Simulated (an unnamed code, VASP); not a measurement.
## PbS (Galena) in two plane-wave programs

One calculation is typed for both programs; each brings its own data sets. How far apart do they land? The cell is taken from a series of runs on this material, whose earlier steps may have relaxed, scaled, displaced or heated it; both programs get it as it stands.

Method: plane waves, with VASP 6.6.1 beside it; LDA, spin-orbit coupling, in the unnamed code.

### Step 1. The starting structure

Symmetry: Fm-3m, No. 225, cubic system. Conventional cell: a = 5.846 Å, b = 5.846 Å, c = 5.846 Å, α = 90.00°, β = 90.00°, γ = 90.00°. Nearest to Pb lie 6 S at 2.92 Å. Nearest to S lie 6 Pb at 2.92 Å. Farther neighbours and most contacts between anions are not listed.

Structure file:

```xyz
2
Lattice="0.0000 2.9231 2.9231 2.9231 0.0000 2.9231 2.9231 2.9231 0.0000" Properties=species:S:1:pos:R:3 pbc="T T T"
Pb    0.0000    0.0000    0.0000
S     2.9231    2.9231    2.9231
```

### Step 2. VASP: relaxation of cell and atoms, LDA, spin-orbit coupling

The relaxed volume is the usual yardstick between codes: in a stiff, nearly cubic crystal its relative difference is about their pressure difference at one cell divided by the bulk modulus.

Lines of VASP's logs that name or quote its potential files are left out.

INCAR

```
SYSTEM = PbS
PREC = Accurate
ENCUT = 500
EDIFF = 1E-07
NELM = 200
ISMEAR = 0
SIGMA = 0.01
LREAL = .FALSE.
ALGO = Normal
GGA = CA
LNONCOLLINEAR = .TRUE.
MAGMOM = 0 0 0 0 0 0
NBANDS = 32
GGA_COMPAT = .FALSE.
LASPH = .TRUE.
LSORBIT = .TRUE.
LORBIT = 11
LWAVE = .FALSE.
LCHARG = .FALSE.
ISIF = 3
IBRION = 2
NSW = 80
EDIFFG = -0.005
NELMIN = 4
EFERMI = MIDGAP
```

POSCAR

```
PbS
1.0
    0.0000000000      2.9231470000      2.9231470000
    2.9231470000      0.0000000000      2.9231470000
    2.9231470000      2.9231470000      0.0000000000
Pb S
1 1
Direct
    0.0000000000      0.0000000000      0.0000000000
    0.5000000000      0.5000000000      0.5000000000
```

KPOINTS

```
Automatic mesh
0
Gamma
12 12 12
0 0 0
```

The projector-augmented-wave data sets are Pb_d and S (LDA family, release 64).

On the command line:

```
mpirun -np 1 vasp_ncl
```

Numbers of over 12 decimals in the logs are rounded to 6 here.

The log of the run:

```text
[banner, memory and clock lines left out]
running    1 mpi-ranks, on    1 nodes
 distrk:  each k-point on    1 cores,    1 groups
 distr:  one band on    1 cores,    1 groups

 POSCAR found type information on POSCAR PbS
 POSCAR found :  2 types and       2 ions
 LDA part: xc-table for (Slater(with rela. corr.)+CA(PZ))
 , standard interpolation
 POSCAR, INCAR and KPOINTS ok, starting setup
 FFT: planning ... GRIDC
 FFT: planning ... GRID_SOFT
 FFT: planning ... GRID
 WAVECAR not read
 entering main loop
       N       E                     dE             d eps       ncg     rms          rms(c)
DAV:   1     0.207897973986E+03    0.20790E+03   -0.89589E+03  4608   0.131E+03
DAV:   2     0.118918359374E+02   -0.19601E+03   -0.18685E+03  4784   0.377E+02
DAV:   3    -0.973524335032E+01   -0.21627E+02   -0.21046E+02  5896   0.141E+02
DAV:   4    -0.107221133400E+02   -0.98687E+00   -0.98458E+00  5544   0.310E+01
DAV:   5    -0.107705906190E+02   -0.48477E-01   -0.48473E-01  7112   0.694E+00    0.481E+00
DAV:   6    -0.104030817831E+02    0.36751E+00   -0.87496E-01  6848   0.842E+00    0.319E+00
DAV:   7    -0.104030531631E+02    0.28620E-04   -0.14321E-01  5696   0.202E+00    0.188E+00
DAV:   8    -0.104010211965E+02    0.20320E-02   -0.22883E-02  6440   0.167E+00    0.458E-01
DAV:   9    -0.103994090006E+02    0.16122E-02   -0.42374E-03  6680   0.684E-01    0.169E-01
DAV:  10    -0.103994299251E+02   -0.20924E-04   -0.10350E-03  6424   0.239E-01    0.458E-02
DAV:  11    -0.103994284746E+02    0.14504E-05   -0.74146E-05  5792   0.610E-02    0.458E-02
DAV:  12    -0.103994257643E+02    0.27104E-05   -0.14203E-05  6456   0.488E-02    0.803E-03
DAV:  13    -0.103994256393E+02    0.12494E-06   -0.11958E-06  6760   0.147E-02    0.139E-03
DAV:  14    -0.103994256460E+02   -0.67009E-08   -0.12291E-07  4304   0.291E-03
   1 F= -.10399426E+02 E0= -.10399426E+02  d E =-.103994E+02  mag=    -0.0000    -0.0000     0.0000
 curvature:   0.00 expect dE= 0.000E+00 dE for cont linesearch  0.000E+00
 trial: gam= 0.00000 g(F)=  0.612E-61 g(S)=  0.882E-03 ort = 0.000E+00 (trialstep = 0.100E+01)
 search vector abs. value=  0.882E-03
 bond charge predicted
       N       E                     dE             d eps       ncg     rms          rms(c)
DAV:   1    -0.104115752884E+02   -0.12150E-01   -0.35505E-01  5920   0.102E+01    0.615E-01
DAV:   2    -0.104012920565E+02    0.10283E-01   -0.21799E-02  6056   0.268E+00    0.220E-01
DAV:   3    -0.103996451355E+02    0.16469E-02   -0.68538E-03  6256   0.144E+00    0.460E-02
DAV:   4    -0.103996596957E+02   -0.14560E-04   -0.30619E-04  5576   0.163E-01    0.188E-02
DAV:   5    -0.103996609206E+02   -0.12250E-05   -0.95306E-06  6504   0.335E-02    0.111E-02
DAV:   6    -0.103996617175E+02   -0.79688E-06   -0.26388E-06  6400   0.137E-02    0.599E-03
DAV:   7    -0.103996617108E+02    0.67346E-08   -0.43401E-07  6416   0.702E-03
   2 F= -.10399662E+02 E0= -.10399662E+02  d E =-.236065E-03  mag=     0.0000     0.0000     0.0000
 trial-energy change:   -0.000236  1 .order   -0.000247   -0.000882    0.000388
 step:   0.6833(harm=  0.6945)  dis= 0.00000  next Energy=   -10.399724 (dE=-0.298E-03)
 bond charge predicted
       N       E                     dE             d eps       ncg     rms          rms(c)
DAV:   1    -0.104009170363E+02   -0.12553E-02   -0.35997E-02  5872   0.330E+00    0.194E-01
DAV:   2    -0.103998896101E+02    0.10274E-02   -0.21919E-03  6064   0.842E-01    0.700E-02
DAV:   3    -0.103997223995E+02    0.16721E-03   -0.69281E-04  6272   0.456E-01    0.144E-02
DAV:   4    -0.103997240363E+02   -0.16368E-05   -0.30452E-05  5592   0.518E-02    0.611E-03
DAV:   5    -0.103997242335E+02   -0.19725E-06   -0.96591E-07  6328   0.108E-02    0.365E-03
DAV:   6    -0.103997243825E+02   -0.14895E-06   -0.26052E-07  5312   0.452E-03    0.191E-03
DAV:   7    -0.103997244147E+02   -0.32175E-07   -0.52262E-08  3416   0.333E-03
   3 F= -.10399724E+02 E0= -.10399724E+02  d E =-.298769E-03  mag=    -0.0000    -0.0000    -0.0000
 curvature:  -0.35 expect dE=-0.220E-08 dE for cont linesearch -0.220E-08
 trial: gam= 0.00000 g(F)=  0.243E-66 g(S)=  0.633E-08 ort =-0.236E-05 (trialstep = 0.937E+00)
 search vector abs. value=  0.643E-08
 reached required accuracy - stopping structural energy minimisation
```

Parts of OUTCAR (step 2):

```text
ion  position               nearest neighbor table
   1  0.000  0.000  0.000-   2 2.92   2 2.92   2 2.92   2 2.92   2 2.92   2 2.92
   2  0.500  0.500  0.500-   1 2.92   1 2.92   1 2.92   1 2.92   1 2.92   1 2.92

  LATTYP: Found a face centered cubic cell.
 ALAT       =     5.8462940000

 Subroutine GETGRP returns: Found 48 space group operations
 (whereof 48 operations were pure point group operations)

The static configuration has the point symmetry O_h .

 Found     72 irreducible k-points:

   k-points           NKPTS =     72   k-points in BZ     NKDIM =     72   number of bands    NBANDS=     32

   dimension x,y,z NGX =    30 NGY =   30 NGZ =   30
   dimension x,y,z NGXF=    60 NGYF=   60 NGZF=   60

   ENCUT  =  500.0 eV  36.75 Ry    6.06 a.u.   7.54  7.54  7.54*2*pi/ulx,y,z

   NELECT =      20.0000    total number of electrons

 k-points in reciprocal lattice and weights: Automatic mesh
   0.00000000  0.00000000  0.00000000       0.001
   0.08333333  0.00000000  0.00000000       0.005
   0.16666667  0.00000000  0.00000000       0.005
   0.25000000  0.00000000  0.00000000       0.005
   0.33333333  0.00000000  0.00000000       0.005
   0.41666667  0.00000000  0.00000000       0.005
   0.50000000  0.00000000  0.00000000       0.002
   0.08333333  0.08333333  0.00000000       0.003
   0.16666667  0.08333333  0.00000000       0.014
[...]
-0.33333333  0.50000000  0.16666667       0.007
  -0.25000000  0.50000000  0.25000000       0.003

 average (electrostatic) potential at core
       1 -90.9896       2 -85.7316

 E-fermi :   6.1374

 k-point     1 :       0.0000    0.0000    0.0000
  band No.  band energies     occupation
    ...
     16       3.5416      1.00000
     17       3.8978      1.00000
     18       3.8978      1.00000
     19       3.8978      1.00000
     20       3.8978      1.00000
     21       9.8587      0.00000
     22       9.8587      0.00000
     23      12.2213      0.00000
     24      12.2213      0.00000
     25      12.2213      0.00000
    ...

 k-point     2 :       0.0833    0.0000    0.0000
  band No.  band energies     occupation
    ...
     16       3.6144      1.00000
     17       3.9149      1.00000
     18       3.9149      1.00000
     19       4.0534      1.00000
     20       4.0534      1.00000
     21       9.5105      0.00000
     22       9.5105      0.00000
     23      11.3825      0.00000
     24      11.3825      0.00000
     25      11.6596      0.00000
    ...

 k-point     3 :       0.1667    0.0000    0.0000
  band No.  band energies     occupation
    ...
     16       3.7320      1.00000
     17       3.9653      1.00000
     18       3.9653      1.00000
     19       4.4685      1.00000
     20       4.4685      1.00000
     21       8.7378      0.00000
     22       8.7378      0.00000
     23      10.2199      0.00000
     24      10.2199      0.00000
     25      10.7343      0.00000
    ...

  Total        0.0002958      0.0002958      0.0002958      0.0000000      0.0000000     -0.0000000
  in kB        0.0095383      0.0095383      0.0095383      0.0000000      0.0000000     -0.0000000
  external PRESSURE =       0.0095383 kB  Pullay stress =       0.0000000 kB

  energy-cutoff  :      500.00
  volume of cell :       49.68
      direct lattice vectors                 reciprocal lattice vectors
     0.000000000  2.917827673  2.917827673    -0.171360360  0.171360360  0.171360360
     2.917827673  0.000000000  2.917827673     0.171360360 -0.171360360  0.171360360
     2.917827673  2.917827673 -0.000000000     0.171360360  0.171360360 -0.171360360

 POSITION                                       TOTAL-FORCE (eV/Angst)
 -----------------------------------------------------------------------------------
      0.00000      0.00000     -0.00000         0.000000      0.000000      0.000000
      2.91783      2.91783      2.91783         0.000000      0.000000     -0.000000
 -----------------------------------------------------------------------------------
    total drift:                                0.000000      0.000000      0.000000

  FREE ENERGIE OF THE ION-ELECTRON SYSTEM (eV)
  ---------------------------------------------------
  free  energy   TOTEN  =       -10.3997244147 eV

  energy  without entropy=      -10.3997244147  energy(sigma->0) =      -10.39972441

 reached required accuracy - stopping structural energy minimisation

 Spin-Orbit-Coupling matrix elements
 Ion:    1  E_soc:     -0.8386782
 Ion:    2  E_soc:     -0.0044164

 total charge
# of ion       s       p       d       tot
------------------------------------------
    1        1.470   0.578   9.847  11.895
    2        1.357   2.314   0.000   3.671
--------------------------------------------------
tot          2.827   2.891   9.847  15.565

 magnetization (x)
# of ion       s       p       d       tot
------------------------------------------
    1       -0.000   0.000  -0.000  -0.000
    2       -0.000   0.000   0.000  -0.000
--------------------------------------------------
tot         -0.000   0.000  -0.000  -0.000

 magnetization (y)
# of ion       s       p       d       tot
------------------------------------------
    1       -0.000   0.000   0.000  -0.000
    2        0.000  -0.000   0.000  -0.000
--------------------------------------------------
tot         -0.000  -0.000   0.000  -0.000

 magnetization (z)
# of ion       s       p       d       tot
------------------------------------------
    1        0.000   0.000  -0.000  -0.000
    2        0.000  -0.000   0.000   0.000
--------------------------------------------------
tot          0.000   0.000  -0.000   0.000

[... 3 further parts left out ...]
```

CONTCAR:

```
PbS
   1.00000000000000
     0.0000000000000000    2.9178276731060424    2.9178276731060424
     2.9178276731060424    0.0000000000000000    2.9178276731060424
     2.9178276731060424    2.9178276731060424   -0.0000000000000000
  Pb              S
     1     1
Direct
     0.0000000000000000    0.0000000000000000    0.0000000000000000
     0.5000000000000000    0.5000000000000000    0.5000000000000000
```

VASP adds spin-orbit coupling inside the spheres on scalar-relativistic partial waves, which describe the 6p1/2 states imperfectly, so such gaps can be off by a tenth of an eV or more. The run keeps the 48 symmetry operations of its start, so it cannot find a distortion of lower symmetry.

(Part 1 of 2 ends here.)

[Lines on the potential files, build, host, timing and source positions are cut from VASP's logs without a mark.]

[Logs are printed without paths, hosts, clocks, repeated set-up lines and the standing remarks that a program may print on its own settings, such as how far it seeks lower states.]

[Hosts, paths, dates, database ids (printed as entryN), source tags and the programs' standing remarks are cut or masked in the printed files.]

[VASP runs that did not converge can be left out without a line of their own.]
